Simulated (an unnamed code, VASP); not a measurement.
## AlAs: VASP beside the unnamed code

Wanted: the spread between two codes on one cell, functional and k mesh.

Method: plane waves, with VASP 6.6.1 beside it; band structure at LDA and dielectric response at LDA, in the unnamed code.

**1. Starting point**

Symmetry: F-43m, No. 216, cubic system. The conventional cell has a = 5.638 Å, b = 5.638 Å, c = 5.638 Å, α = 90.00°, β = 90.00°, γ = 90.00°. Nearest to As lie 4 Al at 2.44 Å. Nearest to Al lie 4 As at 2.44 Å. Farther neighbours are not listed.

**2. The unnamed code: band structure, LDA**

The unnamed code runs on its default PAW (the set named soft_2) files.

The same path points are solved in both programs, so levels can be compared one by one.

input.yaml

```yaml
crystal:
  lattice:
    - [0.0, 2.8189952531, 2.8189952531]
    - [2.8189952531, 0.0, 2.8189952531]
    - [2.8189952531, 2.8189952531, 0.0]
  atoms:
    - { symbol: As, position: [0.75, 0.75, 0.75] }
    - { symbol: Al, position: [0.0, 0.0, 0.0] }
hamiltonian:
  xc: lda
  pseudopotentials: { kind: paw }
kpoints:
  mp_grid: { grid: [6, 6, 6] }
  band_path:
    path:
      - [0.0, 0.0, 0.0]
      - [0.16667, 0.0, 0.16667]
      - [0.33333, 0.0, 0.33333]
      - [0.5, 0.0, 0.5]
      - [0.5, 0.08333, 0.58333]
      - [0.5, 0.19444, 0.69444]
      - [0.5, 0.25, 0.75]
      - [0.45833, 0.29167, 0.75]
      - [0.40278, 0.34722, 0.75]
      - [0.375, 0.375, 0.75]
      - [0.20833, 0.20833, 0.41667]
      - [0.08333, 0.08333, 0.16667]
      - [0.0, 0.0, 0.0]
      - [0.22222, 0.22222, 0.22222]
      - [0.38889, 0.38889, 0.38889]
      - [0.51389, 0.47222, 0.51389]
      - [0.55556, 0.38889, 0.55556]
      - [0.61111, 0.27778, 0.61111]
      - [0.61111, 0.25, 0.63889]
      - [0.56944, 0.25, 0.68056]
      - [0.51389, 0.25, 0.73611]
      - [0.5, 0.27778, 0.72222]
      - [0.5, 0.38889, 0.61111]
      - [0.5, 0.47222, 0.52778]
      - [0.48611, 0.48611, 0.52778]
      - [0.43056, 0.43056, 0.63889]
      - [0.38889, 0.38889, 0.72222]
      - [0.59722, 0.19444, 0.59722]
      - [0.55556, 0.11111, 0.55556]
      - [0.5, 0.0, 0.5]
    npoints: 1
scf:
  occupations: { method: gaussian, width: 0.03 }
  n_extra_bands: 7
output:
  forces: true
  stress: true
  eigenvalues: true
```

On the command line:

```bash
$ dft run input.yaml --threads 2 --pin off --max-ram 4608MiB --backend cpu --events-out ev --progress --plain --runs-dir out
```

Numbers of over 12 decimals in the logs are rounded to 6 here.

The program printed:

```text
scf.n_extra_bands = 7 over 9 filled bands (N_el = 18.0): the run solves 16 bands
Engine: dft, aarch64-unknown-linux-gnu
Pseudopotentials: kind: paw
Pseudopotential: As, paw, valence charge 15, recommended cutoff 420 eV (normal), As.paw
Pseudopotential: Al, paw, valence charge 3, recommended cutoff 420 eV (normal), Al.paw
Functional definition: SPW92
  exchange = slater_x
  correlation = pw_c
Crystal: 2 atoms, lattice volume = 44.804 Å³
Basis set: ecut = 420 eV, 893 PW (Γ)
Bands: 16, of which v1, the nominal top of the filled ones, is band 9 counted from 1 (8 counted from 0)
Symmetry: 24 space group operations
Space group: F-43m (ITA 216), of the structure as read, at distance tolerance 3.6e-5 Å
k-points: 16 of 216 (time reversal used)
Non-local potential: As, projectors of the file, l = 0: 2, l = 1: 2, l = 2: 3, l = 3: 1
Non-local potential: Al, projectors of the file, l = 0: 2, l = 1: 2, l = 2: 1
PAW form: soft (Blöchl's): semilocal exchange-correlation on the pseudo side does not see the compensation charge
PAW frozen core: As, regenerated for the run's functional, and the local potential with it (the file was generated under x = pbe(κ = 0.804, μ = 0.219515), c = pbe(β = 0.066725))
PAW frozen core: Al, regenerated for the run's functional, and the local potential with it (the file was generated under x = pbe(κ = 0.804, μ = 0.219515), c = pbe(β = 0.066725))
PAW one-centre angular grid: As, 590 points (default); XC on 64 Gauss nodes
PAW one-centre angular grid: Al, 110 points (default); XC on 64 Gauss nodes
Initial density: superposition of atomic densities (neutral atoms: chi_scale 0, normalization atom), corrected by the library's trained network
Initial wavefunctions: pseudopotential atomic-orbital guess
Functional: x = slater, c = lda
SCF iter   1: F=—  HF=-5287.479314 eV  |F-HF|=—  |Δ(HF+E_count)|=         —  Δρ=3.92e-3  dr2=3.44e-3  ethr=1.77e-3  ⟨swp⟩=5.5  Hψ=1461  notcnv=0  defer=2
preconditioner: auto → none  [insulator: Δε(μ)=1.323 eV  Ē_g=12.222 eV  σ=0.030 eV  W_gap=1.00  n_scr=14 (ndim 8)  ℏωp=15.7 eV  f_vac=0.005  D(μ)=0.00/eV (n_scr^D=0)  ε∞_Penn≈2.6]
SCF iter   2: F=—  HF=-5287.478434 eV  |F-HF|=—  |Δ(HF+E_count)|=   8.80e-4  Δρ=1.91e-3  dr2=7.52e-4  ethr=1.91e-5  ⟨swp⟩=1.5  Hψ=413  notcnv=0  defer=13
SCF iter   3: F=—  HF=-5287.478337 eV  |F-HF|=—  |Δ(HF+E_count)|=   9.70e-5  Δρ=1.67e-4  dr2=1.19e-5  ethr=4.18e-6  ⟨swp⟩=2.1  Hψ=316  notcnv=0  defer=13
SCF iter   4: F=—  HF=-5287.478323 eV  |F-HF|=—  |Δ(HF+E_count)|=   1.35e-5  Δρ=5.87e-5  dr2=3.06e-6  ethr=6.61e-8  ⟨swp⟩=2.0  Hψ=363  notcnv=0  defer=13
SCF iter   5: F=—  HF=-5287.478321 eV  |F-HF|=—  |Δ(HF+E_count)|=   2.04e-6  Δρ=1.19e-5  dr2=4.64e-8  ethr=1.70e-8  ⟨swp⟩=2.0  Hψ=363  notcnv=0  defer=13
SCF iter   6: F=-5287.478321 eV  HF=-5287.478321 eV  |F-HF|=1.41e-8  |Δ(HF+E_count)|=   2.05e-8  Δρ=7.76e-6  dr2=1.64e-8  ethr=2.58e-10  ⟨swp⟩=6.9  Hψ=1003  notcnv=0
SCF 1 converged in 6 iterations: F = -5287.478321 eV  dr2 = 1.64e-8
  greatest PAW one-centre occupation: 0.999 electrons in one spin orbital (limit 2), on the As atom at site 0 (counted from 0), in its partial waves of l = 2
NSCF: frozen V_eff on 30 k-points
SCF converged after 6 iterations
Free energy (F): -5287.478321 eV
Harris-Foulkes:  -5287.478321 eV  (|F-HF|=1.41e-8)
Internal energy: -5287.478321 eV  (E = F + TS)
E sigma→0 (E₀):  -5287.478321 eV
Fermi energy:    6.922510 eV
--- Per-component energies (eV) ---
  E_band       = -270.156168
  E_kinetic    = 127.723185
  E_local      = -2113.293262  (includes V_loc(G=0)·N_el)
  E_nonlocal   = -654.098554
  E_hartree    = 1128.342033
  E_xc         = -118.568258
  E_vxc        = -109.275494  (∫ρ·V_xc dr)
  E_paw        = -2197.486489  (= ΣΔE_a)
  E_vpaw       = 222.110258  (= ΣTr[D̂ρ^β])
  E_aug_tail   = 0.000004  (compensation charges beyond the density's cutoff)
  E_ewald      = -1462.227925
  E_core_change = 2.130947  (= ΣΔE_core)
  E_smearing   = -0.000000  (= −TS)
  E_closure    = 0.000000  (closes the sum)
  Σ components = -5287.478321   (vs F -5287.478321, Δ=0.00e0)
--- Forces (eV/Å), atoms counted from 1 ---
  atom   1  As     0.00000000     0.00000000     0.00000000
  atom   2  Al    -0.00000000     0.00000000    -0.00000000
  max |Σ_I F_I| component: 2.09e-16 eV/Å
--- Stress (GPa, compression-positive) ---
       -0.340115       0.000000      -0.000000
        0.000000      -0.340115       0.000000
       -0.000000       0.000000      -0.340115
  P = ⅓ Tr σ = -0.3401 GPa (-3.401 kbar)
--- Band table (eV; the first three rows and the last of 16) ---
  k-point 0: bands = [... 5 lower, -5.7183, 6.2594, 6.2594, 6.2594, 8.2013, 10.5430, 10.5430, 10.5430, ... 3 higher]
  k-point 1: bands = [... 5 lower, -5.4476, 4.1230, 5.9948, 5.9948, 9.0118, 10.9799, 10.9799, 11.4104, ... 3 higher]
  k-point 2: bands = [... 5 lower, -4.7625, 1.7083, 5.5929, 5.5929, 8.5497, 11.1063, 11.1063, 13.6710, ... 3 higher]
  k-point 15: bands = [... 5 lower, -3.7086, 1.0259, 3.2737, 3.5275, 9.3523, 10.3227, 13.3459, 14.0683, ... 3 higher]
```

Elapsed: 2.2 s, on 2 threads of Arm Neoverse N1, shared host; peak memory 0.26 GiB; 3.9 s of CPU time.

**3. VASP: band structure, LDA**

The same cell, functional (in two slightly different forms), mesh and smearing now go to VASP, with its own data sets and cutoff.

Lines of VASP's logs that name or quote its potential files are left out.

INCAR

```
SYSTEM = AlAs
PREC = Accurate
ENCUT = 350
EDIFF = 1E-06
NELM = 100
ISMEAR = 0
SIGMA = 0.03
LREAL = .FALSE.
ALGO = Normal
GGA = CA
NBANDS = 16
LORBIT = 11
LWAVE = .FALSE.
LCHARG = .FALSE.
KPAR = 8
LASPH = .TRUE.
```

POSCAR

```
AlAs
1.0
    0.0000000000      2.8189952531      2.8189952531
    2.8189952531      0.0000000000      2.8189952531
    2.8189952531      2.8189952531      0.0000000000
As Al
1 1
Direct
    0.7500000000      0.7500000000      0.7500000000
    0.0000000000      0.0000000000      0.0000000000
```

KPOINTS

```
Automatic mesh
0
Gamma
6 6 6
0 0 0
```

KPOINTS_OPT

```
Line mode
10
Line-mode
Reciprocal
  0.00000000   0.00000000   0.00000000 GAMMA
  0.50000000   0.00000000   0.50000000 X

  0.50000000   0.00000000   0.50000000 X
  0.50000000   0.25000000   0.75000000 W

  0.50000000   0.25000000   0.75000000 W
  0.37500000   0.37500000   0.75000000 K

  0.37500000   0.37500000   0.75000000 K
  0.00000000   0.00000000   0.00000000 GAMMA

  0.00000000   0.00000000   0.00000000 GAMMA
  0.50000000   0.50000000   0.50000000 L

  0.50000000   0.50000000   0.50000000 L
  0.62500000   0.25000000   0.62500000 U

  0.62500000   0.25000000   0.62500000 U
  0.50000000   0.25000000   0.75000000 W

  0.50000000   0.25000000   0.75000000 W
  0.50000000   0.50000000   0.50000000 L

  0.50000000   0.50000000   0.50000000 L
  0.37500000   0.37500000   0.75000000 K

  0.62500000   0.25000000   0.62500000 U
  0.50000000   0.00000000   0.50000000 X
```

The projector-augmented-wave data sets are As and Al (LDA family, release 64).

On the command line:

```bash
$ mpirun -np 8 vasp_std
```

The program printed:

```text
[banner, memory and clock lines left out]
running    8 mpi-ranks, on    1 nodes
 distrk:  each k-point on    1 cores,    8 groups
 distr:  one band on    1 cores,    1 groups

 POSCAR found type information on POSCAR AsAl
 POSCAR found :  2 types and       2 ions
|                                                                             |
|           W    W    AA    RRRRR   N    N  II  N    N   GGGG   !!!           |
|           W    W   A  A   R    R  NN   N  II  NN   N  G    G  !!!           |
|           W    W  A    A  R    R  N N  N  II  N N  N  G       !!!           |
|           W WW W  AAAAAA  RRRRR   N  N N  II  N  N N  G  GGG   !            |
|           WW  WW  A    A  R   R   N   NN  II  N   NN  G    G                |
|           W    W  A    A  R    R  N    N  II  N    N   GGGG   !!!           |
|                                                                             |
|     For optimal performance we recommend to set                             |
|       NCORE = 2 up to number-of-cores-per-socket                            |
|     NCORE specifies how many cores store one orbital (NPAR=cpu/NCORE).      |
|     This setting can greatly improve the performance of VASP for DFT.       |
|     The default, NCORE=1 might be grossly inefficient on modern             |
|     multi-core architectures or massively parallel machines. Do your        |
|     Unfortunately you need to use the default for GW and RPA                |
|     calculations (for HF NCORE is supported but not extensively tested      |
|     yet).                                                                   |
|                                                                             |

 LDA part: xc-table for (Slater(with rela. corr.)+CA(PZ))
 , standard interpolation
 POSCAR, INCAR and KPOINTS ok, starting setup
 FFT: planning ... GRIDC
 FFT: planning ... GRID_SOFT
 FFT: planning ... GRID
 WAVECAR not read
 entering main loop
       N       E                     dE             d eps       ncg     rms          rms(c)
DAV:   1     0.888612069000E+01    0.88861E+01   -0.22329E+03   512   0.267E+02
DAV:   2    -0.101416351914E+02   -0.19028E+02   -0.18328E+02   720   0.644E+01
DAV:   3    -0.108218505823E+02   -0.68022E+00   -0.67977E+00   640   0.113E+01
DAV:   4    -0.108257268916E+02   -0.38763E-02   -0.38762E-02   704   0.102E+00
DAV:   5    -0.108257742511E+02   -0.47359E-04   -0.47359E-04   648   0.107E-01    0.342E+00
DAV:   6    -0.105638866544E+02    0.26189E+00   -0.34370E-01   648   0.159E+00    0.196E+00
DAV:   7    -0.105050924790E+02    0.58794E-01   -0.16726E-01   624   0.118E+00    0.651E-01
DAV:   8    -0.105016543190E+02    0.34382E-02   -0.11222E-02   616   0.386E-01    0.743E-02
DAV:   9    -0.105016327578E+02    0.21561E-04   -0.57434E-04   624   0.934E-02    0.506E-02
DAV:  10    -0.105016404919E+02   -0.77341E-05   -0.25784E-05   704   0.188E-02    0.270E-02
DAV:  11    -0.105016433083E+02   -0.28165E-05   -0.16916E-05   640   0.125E-02    0.102E-02
DAV:  12    -0.105016427454E+02    0.56296E-06   -0.11275E-06   456   0.391E-03
   1 F= -.10501643E+02 E0= -.10501643E+02  d E =-.450471E-11
 Start KPOINTS_OPT (optional k-point list driver)
k-point batch [1-16\100]
       N       E                     dE             ncg
DAV:   1     0.239736905867E+03   -0.24730E+04      512
DAV:   2    -0.639770917049E+02   -0.30371E+03      680
DAV:   3    -0.752040731418E+02   -0.11227E+02      640
DAV:   4    -0.752639253847E+02   -0.59852E-01      696
DAV:   5    -0.752646777085E+02   -0.75232E-03      680
DAV:   6    -0.752646917325E+02   -0.14024E-04      704
DAV:   7    -0.752646919962E+02   -0.26374E-06      544
[...]
k-point batch [97-100\100]
       N       E                     dE             ncg
DAV:   1     0.276949424981E+04   -0.90943E+03      128
DAV:   2     0.269244007895E+04   -0.77054E+02      184
DAV:   3     0.268999723884E+04   -0.24428E+01      128
DAV:   4     0.268998144876E+04   -0.15790E-01      192
DAV:   5     0.268998120381E+04   -0.24495E-03      128
DAV:   6     0.268998119872E+04   -0.50874E-05      192
DAV:   7     0.268998119862E+04   -0.10606E-06      160
```

From OUTCAR (step 3):

```text
ion  position               nearest neighbor table
   1  0.750  0.750  0.750-   2 2.44   2 2.44   2 2.44   2 2.44
   2  0.000  0.000  0.000-   1 2.44   1 2.44   1 2.44   1 2.44

  LATTYP: Found a face centered cubic cell.
 ALAT       =     5.6379905062

 Subroutine GETGRP returns: Found 24 space group operations
 (whereof 24 operations were pure point group operations)

The static configuration has the point symmetry T_d .

 Found     16 irreducible k-points:

   k-points           NKPTS =     16   k-points in BZ     NKDIM =     16   number of bands    NBANDS=     16

   dimension x,y,z NGX =    24 NGY =   24 NGZ =   24
   dimension x,y,z NGXF=    48 NGYF=   48 NGZF=   48

   ENCUT  =  350.0 eV  25.72 Ry    5.07 a.u.   6.08  6.08  6.08*2*pi/ulx,y,z

   NELECT =       8.0000    total number of electrons

 k-points in reciprocal lattice and weights: Automatic mesh
   0.00000000  0.00000000  0.00000000       0.005
   0.16666667  0.00000000  0.00000000       0.037
   0.33333333  0.00000000  0.00000000       0.037
   0.50000000  0.00000000  0.00000000       0.019
   0.16666667  0.16666667  0.00000000       0.028
   0.33333333  0.16666667  0.00000000       0.111
   0.50000000  0.16666667  0.00000000       0.111
  -0.33333333  0.16666667  0.00000000       0.111
  -0.16666667  0.16666667  0.00000000       0.056
[...]
-0.33333333  0.33333333  0.16666667       0.111
  -0.33333333  0.50000000  0.16666667       0.056

 average (electrostatic) potential at core
       1 -52.8829       2 -74.2590

 E-fermi :   4.0196

 k-point     1 :       0.0000    0.0000    0.0000
  band No.  band energies     occupation
      1      -8.0700      2.00000
      2       3.8931      2.00000
      3       3.8931      2.00000
      4       3.8931      2.00000
      5       5.8698      0.00000
      6       8.1548      0.00000
      7       8.1548      0.00000
      8       8.1548      0.00000
      9      12.5825      0.00000
    ...

 k-point     2 :       0.1667    0.0000    0.0000
  band No.  band energies     occupation
      1      -7.7981      2.00000
      2       1.7573      2.00000
      3       3.6262      2.00000
      4       3.6262      2.00000
      5       6.6565      0.00000
      6       8.5939      0.00000
      7       8.5939      0.00000
      8       9.0439      0.00000
      9      12.1228      0.00000
    ...

 k-point     3 :       0.3333    0.0000    0.0000
  band No.  band energies     occupation
      1      -7.1082      2.00000
      2      -0.6664      2.00000
      3       3.2218      2.00000
      4       3.2218      2.00000
      5       6.1875      0.00000
      6       8.7222      0.00000
      7       8.7222      0.00000
      8      11.3050      0.00000
      9      12.9349      0.00000
    ...

  Total       -0.0021769     -0.0021769     -0.0021769      0.0000000      0.0000000      0.0000000
  in kB       -0.0778444     -0.0778444     -0.0778444      0.0000000      0.0000000      0.0000000
  external PRESSURE =      -0.0778444 kB  Pullay stress =       0.0000000 kB

  energy-cutoff  :      350.00
  volume of cell :       44.80
      direct lattice vectors                 reciprocal lattice vectors
     0.000000000  2.818995253  2.818995253    -0.177368160  0.177368160  0.177368160
     2.818995253  0.000000000  2.818995253     0.177368160 -0.177368160  0.177368160
     2.818995253  2.818995253  0.000000000     0.177368160  0.177368160 -0.177368160

 POSITION                                       TOTAL-FORCE (eV/Angst)
 -----------------------------------------------------------------------------------
      4.22849      4.22849      4.22849        -0.000000     -0.000000     -0.000000
      0.00000      0.00000      0.00000         0.000000      0.000000      0.000000
 -----------------------------------------------------------------------------------
    total drift:                               -0.000000     -0.000000     -0.000000

  FREE ENERGIE OF THE ION-ELECTRON SYSTEM (eV)
  ---------------------------------------------------
  free  energy   TOTEN  =       -10.5016427454 eV

  energy  without entropy=      -10.5016427454  energy(sigma->0) =      -10.50164275

 total charge
# of ion       s       p       d       tot
------------------------------------------
    1        1.201   1.702   0.025   2.927
    2        0.411   0.381   0.000   0.792
--------------------------------------------------
tot          1.611   2.083   0.025   3.719

[... 3 further parts left out ...]
```

The run ends at a pressure of -0.01 GPa.

**4. Differences**

Known differences besides the PAW data sets themselves: the two LDA forms differ slightly; the data sets hold 18 valence electrons in the unnamed code (default PAW (the set named soft_2) files) and 8 in VASP; the cutoff is 420 eV in the unnamed code and 350 eV in VASP; the unnamed code makes its cores anew for this functional, VASP keeps those of its LDA data sets. Total energies have different zeros and are not compared.

The two programs side by side:

```csv
quantity,unnamed code,VASP,difference
pressure (GPa),-0.34,-0.01,-0.33
gap over the path points (eV),1.326,1.313,+0.013
```

Levels at points of the path, from each program's valence-band top (eV; 3 filled, then empty):

```
k (reciprocal lattice)                            unnamed                               VASP
     0.000 0.000 0.000      0.00 0.00 0.00 1.94 4.28 4.28      0.00 0.00 0.00 1.98 4.26 4.26
     0.167 0.000 0.167   -2.04 -0.79 -0.79 3.24 3.87 5.62   -2.04 -0.80 -0.80 3.22 3.89 5.60
     0.333 0.000 0.333   -4.34 -1.81 -1.81 1.91 2.92 8.16   -4.34 -1.82 -1.82 1.89 2.91 8.15
     0.500 0.000 0.500  -5.48 -2.19 -2.19 1.33 2.21 10.28  -5.49 -2.21 -2.21 1.31 2.19 10.29
     0.500 0.083 0.583   -5.41 -2.48 -2.40 1.85 2.75 9.08   -5.42 -2.49 -2.41 1.83 2.73 9.08
     0.500 0.194 0.694   -5.18 -3.12 -2.81 3.58 4.60 6.46   -5.19 -3.13 -2.82 3.57 4.59 6.45
     0.500 0.250 0.750   -5.12 -3.24 -2.87 4.26 5.63 5.66   -5.14 -3.25 -2.89 4.25 5.63 5.66
     0.458 0.292 0.750   -5.15 -3.32 -2.60 3.60 5.14 6.23   -5.16 -3.34 -2.62 3.59 5.13 6.22
     0.403 0.347 0.750   -5.21 -3.46 -1.95 2.35 4.95 7.53   -5.22 -3.47 -1.96 2.34 4.94 7.52
     0.375 0.375 0.750   -5.22 -3.48 -1.82 2.15 4.92 8.16   -5.23 -3.49 -1.83 2.13 4.91 8.15
```

Among the levels compared (up to four filled and three empty ones at each point), filled levels agree within 16 meV and empty ones within 35 meV.

(Continued in part 2 of 2.)

[Lines on the potential files, build, host, timing and source positions are cut from VASP's logs without a mark.]

[Logs are printed without paths, hosts, clocks, repeated set-up lines and the standing remarks that a program may print on its own settings, such as how far it seeks lower states.]

[Hosts, paths, dates, database ids (printed as entryN), source tags and the programs' standing remarks are cut or masked in the printed files.]
